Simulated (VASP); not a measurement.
Set up this calculation in VASP 6.6.1, as the native input.

| Property | Result |
| --- | --- |
| Task | single point |
| Functional | PBEsol |
| Potentials or basis | VASP PAW PBE potentials, release 64 (Mg, Sc_sv) |
| Cutoff | 520 eV |
| k mesh | 14 × 14 × 14 |
| Occupations | gaussian, width 0.15 eV |
| Spin | no spin polarisation |
| Dipole correction | no |
| Further INCAR settings | ALGO = Fast; EDIFF = 1e-07; NBANDS = 14 |

The structure of MgSc lies in POSCAR:

```
MgSc
1.0
    3.5964512400      0.0674334607      0.0000000000
    0.0674334607      3.5964512400      0.0000000000
    0.0000000000      0.0000000000      3.5964512400
Mg Sc
1 1
Direct
    0.0000000000      0.0000000000      0.0000000000
    0.5000000000      0.5000000000      0.5000000000
```

The cell comes from a database or a generator and needn't be the stable form of this composition.

The cell isn't the ideal one: strain +0.0375 x Voigt [0, 0, 0, 0, 0, 1], atoms carried along.

These files were run (other wordings do the same):

INCAR

```
SYSTEM = MgSc
PREC = Accurate ; ENCUT = 520
EDIFF = 1E-7 ; ISMEAR = 0
SIGMA = 0.15 ; LREAL = .FALSE.
LASPH = .TRUE. ; NELM = 60
ALGO = Fast ; ISIF = 2
LWAVE = .FALSE. ; LCHARG = .TRUE.
GGA = PS ; LELF = .TRUE.
LVHAR = .TRUE. ; NBANDS = 14
```

KPOINTS

```
Automatic mesh
0
G
  14 14 14
  0 0 0
```

Potentials or basis: VASP PAW PBE potentials, release 64 (Mg, Sc_sv).

Launch:

```console
$ cat potpaw_PBE.64/Mg/POTCAR potpaw_PBE.64/Sc_sv/POTCAR > POTCAR
$ mpirun -np 1 vasp_std > vasp.out
```

Results of the run:

```yaml
Pressure: -1.3 GPa
Band_gap_on_the_k_mesh: none (metal or under the smearing width)
```

Caveat: the PAW data sets were made with another functional, which shifts forces and pressure a little.

It took 120 s on 1 thread of Intel(R) Xeon(R) 6975P-C (Granite Rapids), with other jobs on the host, peak memory 0.42 GiB.
